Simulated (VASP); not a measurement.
ZrCu, 2 atoms in the cell. It takes space group Pm-3m (No. 221, cubic). Conventional cell: a = 3.229 Å, b = 3.229 Å, c = 3.229 Å, α = 90.00°, β = 90.00°, γ = 90.00°. Zr (site symmetry m-3m) is surrounded by 8 Cu at 2.80 Å. Around Cu (site symmetry m-3m) lie 8 Zr at 2.80 Å. The cell comes from a database or a generator and needn't be the stable form of this composition.

| Quantity | Value |
| --- | --- |
| Program | VASP 6.6.1 |
| Task | single point |
| Functional | PBEsol |
| Potentials or basis | VASP PAW PBE potentials, release 64 (Zr_sv, Cu) |
| Cutoff | 520 eV |
| k mesh | 7 × 7 × 7 |
| Occupations | fermi-dirac, width 0.1 eV |
| Spin | no spin polarisation |
| Dipole correction | no |
| Further INCAR settings | ALGO = Normal; EDIFF = 1e-07; NBANDS = 18 |

Potentials or basis: VASP PAW PBE potentials, release 64 (Zr_sv, Cu).

The run is started by

```bash
$ cat potpaw_PBE.64/Zr_sv/POTCAR potpaw_PBE.64/Cu/POTCAR > POTCAR
$ mpirun -np 1 vasp_std > vasp.out
```

Hardware: 1 thread of AMD EPYC 7R43 64-Core Processor (Zen 3) (shared host).

Question: How long does it take, and how much memory?

Answer: It took 16 s on 1 thread of AMD EPYC 7R43 64-Core Processor (Zen 3), with other jobs on the host, peak memory 0.11 GiB. Counts: scf iterations 16, k points 20.
